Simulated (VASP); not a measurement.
The system is TaRh3.

```
Ta Rh
1.0
     3.86000    0.00000    0.00000
     0.00000    3.86000    0.00000
     0.00000    0.00000    3.86000
Ta Rh
1 3
Direct
  0.00000 0.00000 0.00000
  0.50000 0.50000 0.00000
  0.50000 0.00000 0.50000
  0.00000 0.50000 0.50000
```

```yaml
Program: VASP 6.6.1
Task: single point
Functional: PBEsol
Potentials_or_basis: VASP PAW PBE potentials, release 64 (Ta_pv, Rh_pv)
Cutoff: 520 eV
k_mesh: 7 × 7 × 7
Occupations: fermi-dirac, width 0.05 eV
Spin: no spin polarisation
```

On this cell: pressure -3.0 GPa; largest force zero by symmetry; band gap on the k mesh none (metal or under the smearing width).

The same run follows on a disturbed copy (atoms moved at random, drawn with an rms of 0.05 Å):

```
Ta Rh
1.0
     3.86000    0.00000    0.00000
     0.00000    3.86000    0.00000
     0.00000    0.00000    3.86000
Ta Rh
1 3
Direct
  0.00071 0.00953 0.00664
  0.48876 0.50280 0.00243
  0.50794 0.00037 0.50923
  0.99434 0.50171 0.49628
```

Q: What does the disturbed cell give?

A: The energy (extrapolated to zero smearing) moves by +7.9 meV/atom; pressure -2.6 GPa; largest force 0.600 eV/Å; band gap on the k mesh none (metal or under the smearing width).

Forces on the atoms (eV/Å):
```
Ta  -0.083 -0.202 -0.107
Rh   0.396  0.013  0.034
Rh  -0.520  0.125 -0.272
Rh   0.207  0.065  0.345
```

Stress tensor (GPa, compression positive):
```
-2.63  0.10 -0.08
 0.10 -2.54  0.09
-0.08  0.09 -2.72
```

Caveats: the PAW data sets were made with another functional, which shifts forces and pressure a little.

Cost: of two timed runs behind this (PBEsol single point; inputs of 4 atoms), the shorter needed 16 s of wall time and the longer 2.1 min, on one MPI rank of Intel Xeon 6975P-C (Granite Rapids). Launch command: `mpirun -np 1 vasp_std > vasp.out`. The hosts were shared with other jobs.
